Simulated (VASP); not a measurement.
# SrAlGeH (P3m1) in VASP: electric field gradients with r2SCAN

Aim: the electric field gradients of SrAlGeH with r2SCAN.

Program: VASP 6.6.1. These are calculated values, not measurements. Logs are shortened: lines on timing, memory, paths and dates and some standing lists are left out, and cuts for length are marked.

### 1 The crystal as given

Symmetry: P3m1, No. 156, trigonal system. Conventional cell: a = 4.266 Å, b = 4.266 Å, c = 4.967 Å, α = 90.00°, β = 90.00°, γ = 120.00°. Sr (site symmetry 3m) has 3 H at 2.51 Å as nearest neighbours. Al (site symmetry 3m) is surrounded by 1 H at 1.75 Å. Ge (site symmetry 3m) has 3 Al at 2.52 Å as nearest neighbours. H (site symmetry 3m) is surrounded by 1 Al at 1.75 Å.

The cell comes from a database or a generator and needn't be the stable form of this composition.

### 2 Electric field gradients, r2SCAN

POSCAR

```
SrAlGeH
1.0
    4.2657904268      0.0000000000      0.0000000000
   -2.1328952134      3.6942828768      0.0000000000
    0.0000000000      0.0000000000      4.9672680000
Sr Al Ge H
1 1 1 1
Direct
    0.3333333333      0.6666666667      0.0046010000
    0.0000000000      0.0000000000      0.4580490000
    0.6666666667      0.3333333333      0.5612960000
    0.0000000000      0.0000000000      0.1052520000
```

INCAR.step1

```
  ALGO = Normal
  EDIFF = 1E-4
  ENCUT = 520
  GGA = PE
  ISMEAR = -1
  LASPH = T
  LCHARG = F
  LREAL = F
  LWAVE = T
  NBANDS = 22
  NELM = 100
  PREC = Accurate
  SIGMA = 0.02
```

INCAR.step2

```
  ALGO = Normal
  EDIFF = 1E-8
  ENCUT = 520
  ISIF = 2
  ISMEAR = -1
  ISTART = 1
  LASPH = T
  LCHARG = F
  LEFG = T
  LMIXTAU = T
  LREAL = F
  LWAVE = F
  METAGGA = R2SCAN
  NBANDS = 22
  NELM = 100
  PREC = Accurate
  SIGMA = 0.02
```

KPOINTS

```
k-points
0
Gamma
  7 7 6
```

Potentials or basis: VASP PAW PBE potentials, release 64 (Sr_sv, Al, Ge_d, H).

Started as:

```
cat potpaw_PBE.64/Sr_sv/POTCAR potpaw_PBE.64/Al/POTCAR potpaw_PBE.64/Ge_d/POTCAR potpaw_PBE.64/H/POTCAR > POTCAR
cp INCAR.step1 INCAR
mpirun -np 1 vasp_std > vasp.out
cp INCAR.step2 INCAR
mpirun -np 1 vasp_std > vasp.out
```

OUTCAR:

```text
EDIFF = 1E-8
   ENCUT = 520
   ISIF = 2
   ISMEAR = -1
   ISTART = 1
   LASPH = T
   LREAL = F
   METAGGA = R2SCAN
   NELM = 100
   PREC = Accurate

 ion  position               nearest neighbor table
   1  0.333  0.667  0.005-   4 2.51   4 2.51   4 2.51   3 3.30   3 3.30   3 3.30   2 3.34   2 3.34
                             2 3.34   2 3.67   2 3.67   2 3.67   3 3.70   3 3.70   3 3.70
   2  0.000  0.000  0.458-   4 1.75   3 2.52   3 2.52   3 2.52   1 3.34   1 3.34   1 3.34   1 3.67
                             1 3.67   1 3.67
   3  0.667  0.333  0.561-   2 2.52   2 2.52   2 2.52   1 3.30   1 3.30   1 3.30   1 3.70   1 3.70
                             1 3.70
   4  0.000  0.000  0.105-   2 1.75   1 2.51   1 2.51   1 2.51

  LATTYP: Found a hexagonal cell.
 ALAT       =     4.2657904268
 C/A-ratio  =     1.1644425776

  Lattice vectors:

 A1 = (   4.2657904268,   0.0000000000,   0.0000000000)
 A2 = (  -2.1328952134,   3.6942828768,   0.0000000000)
 A3 = (   0.0000000000,   0.0000000000,   4.9672680000)

Analysis of symmetry for initial positions (statically):
=====================================================================
 Subroutine PRICEL returns:
 Original cell was already a primitive cell.

 Routine SETGRP: Setting up the symmetry group for a
 hexagonal supercell.

 Subroutine GETGRP returns: Found  6 space group operations
 (whereof  6 operations were pure point group operations)
 out of a pool of 24 trial point group operations.

The static configuration has the point symmetry C_3v.

Analysis of symmetry for dynamics (positions and initial velocities):
=====================================================================
 Subroutine PRICEL returns:
 Original cell was already a primitive cell.

 Routine SETGRP: Setting up the symmetry group for a
 hexagonal supercell.

 Subroutine GETGRP returns: Found  6 space group operations
 (whereof  6 operations were pure point group operations)
 out of a pool of 24 trial point group operations.

The dynamic configuration has the point symmetry C_3v.

 Subroutine INISYM returns: Found  6 space group operations
 (whereof  6 operations are pure point group operations),
 and found     1 'primitive' translations

[... 145 lines left out ...]

 E-fermi :   4.3454     XC(G=0): -10.0140

 val. band max:        3.8790415706   @ k =   0.0000   0.0000   0.5000
 cond. band min:       4.8883567886   @ k =   0.0000   0.4286   0.1667
 fundamental gap:      1.0093152180
 Fermi energy:         4.3454338347

 k-point     1 :       0.0000    0.0000    0.0000
  band No.  band energies     occupation
      1     -32.6551      2.00000
      2     -20.1343      2.00000
      3     -20.1343      2.00000
      4     -20.0854      2.00000
      5     -20.0854      2.00000
      6     -20.0808      2.00000
[... 589 lines left out ...]
     21      10.5439      0.00000
     22      10.7370      0.00000

 [... further k-points ...]

------------------------ aborting loop because EDIFF is reached ----------------------------------------

  FORCE on cell =-STRESS in cart. coord.  units (eV):
  Direction    XX          YY          ZZ          XY          YZ          ZX
  --------------------------------------------------------------------------------------
  -------------------------------------------------------------------------------------
  Total       -0.4991475     -0.4991475     -0.1900820      0.0000000      0.0000000      0.0000000
  in kB      -10.2162673    -10.2162673     -3.8904906      0.0000000      0.0000000      0.0000000
  external PRESSURE =      -8.1076750 kB  Pullay stress =       0.0000000 kB

 VOLUME and BASIS-vectors are now :
 -----------------------------------------------------------------------------
  energy-cutoff  :      520.00
  volume of cell :       78.28
      direct lattice vectors                 reciprocal lattice vectors
     4.265790427  0.000000000  0.000000000     0.234423143  0.135344265  0.000000000
    -2.132895213  3.694282877  0.000000000     0.000000000  0.270688530  0.000000000
     0.000000000  0.000000000  4.967268000     0.000000000  0.000000000  0.201317908

 POSITION                                       TOTAL-FORCE (eV/Angst)
 -----------------------------------------------------------------------------------
     -0.00000      2.46286      0.02285        -0.000000     -0.000000     -0.070781
      0.00000      0.00000      2.27525         0.000000      0.000000     -0.047400
      2.13290      1.23143      2.78811        -0.000000      0.000000     -0.045534
      0.00000      0.00000      0.52281        -0.000000      0.000000      0.163715
 -----------------------------------------------------------------------------------
    total drift:                               -0.000022      0.000012     -0.001964

  FREE ENERGIE OF THE ION-ELECTRON SYSTEM (eV)
  ---------------------------------------------------
  free  energy   TOTEN  =       -41.6133937641 eV

  energy  without entropy=      -41.6133937641  energy(sigma->0) =      -41.61339376

 Electric field gradients (V/A^2)
---------------------------------------------------------------------
 ion       V_xx      V_yy      V_zz      V_xy      V_xz      V_yz
---------------------------------------------------------------------
   1     -12.367   -12.367    24.734     0.000    -0.000     0.000
   2      -7.697    -7.697    15.395     0.000     0.000    -0.000
   3      16.955    16.951   -33.905    -0.003     0.000    -0.000
   4      -1.990    -1.989     3.979     0.001    -0.000     0.000
---------------------------------------------------------------------

 Electric field gradients after diagonalization (V/A^2)
 (convention: |V_zz| > |V_xx| > |V_yy|)
----------------------------------------------------------------------
 ion       V_xx      V_yy      V_zz     asymmetry (V_yy - V_xx)/ V_zz
----------------------------------------------------------------------
   1     -12.367   -12.367    24.734       0.000
   2      -7.697    -7.697    15.395       0.000
   3      16.956    16.949   -33.905       0.000
   4      -1.991    -1.988     3.979       0.001
----------------------------------------------------------------------

           NMR quadrupolar parameters

 Cq : quadrupolar parameter    Cq=e*Q*V_zz/h
 eta: asymmetry parameters     (V_yy - V_xx)/ V_zz
 Q  : nuclear electric quadrupole moment in mb (millibarn)
----------------------------------------------------------------------
 ion       Cq(MHz)       eta       Q (mb)
----------------------------------------------------------------------
   1       0.060       0.000       1.000
   2       0.037       0.000       1.000
   3      -0.082       0.000       1.000
   4       0.010       0.001       1.000
----------------------------------------------------------------------
```

OSZICAR.step1:

```text
N       E                     dE             d eps       ncg     rms          rms(c)
DAV:   1     0.199638592685E+03    0.19964E+03   -0.13356E+04  2066   0.213E+03
DAV:   2     0.117923120022E+02   -0.18785E+03   -0.17978E+03  1874   0.588E+02
DAV:   3    -0.137206387879E+02   -0.25513E+02   -0.25317E+02  2154   0.117E+02
DAV:   4    -0.157903490538E+02   -0.20697E+01   -0.20653E+01  3230   0.280E+01
DAV:   5    -0.158091946728E+02   -0.18846E-01   -0.18844E-01  2158   0.249E+00    0.150E+01
DAV:   6    -0.154142888831E+02    0.39491E+00   -0.33618E-01  2392   0.258E+00    0.914E+00
DAV:   7    -0.153066976309E+02    0.10759E+00   -0.67897E-01  2134   0.439E+00    0.115E+00
DAV:   8    -0.153023705040E+02    0.43271E-02   -0.96824E-02  2378   0.142E+00    0.508E-01
DAV:   9    -0.153030972941E+02   -0.72679E-03   -0.68327E-03  2306   0.502E-01    0.232E-01
DAV:  10    -0.153031406015E+02   -0.43307E-04   -0.60497E-04  1870   0.126E-01
   1 F= -.15303141E+02 E0= -.15303141E+02  d E =-.346368E-09
```

It took 1.9 min on 1 thread of Intel Xeon 6975P-C (Granite Rapids), shared host; peak memory 0.26 GiB.

Results:

```
Free energy            : -41.6134 eV
Pressure               : -0.8 GPa
Largest force          : 0.164 eV/Å
Band gap on the k mesh : 1.01 eV, indirect (least direct gap 1.66 eV)
```

Forces in eV/Å, atoms in the order of the input:
```
Sr   0.000  0.000 -0.071
Al   0.000  0.000 -0.047
Ge   0.000  0.000 -0.046
H    0.000  0.000  0.164
```

Electric field gradients, principal values (V/Å²):
```csv
atom,Vxx,Vyy,Vzz
1 Sr,-12.367,-12.367,24.734
2 Al,-7.697,-7.697,15.395
3 Ge,16.949,16.956,-33.905
4 H,-1.988,-1.991,3.979
```

Caveat: the PAW data sets were made with another functional, which shifts forces and pressure a little; an odd mesh through Γ misses points on the zone boundary, where band edges often lie.
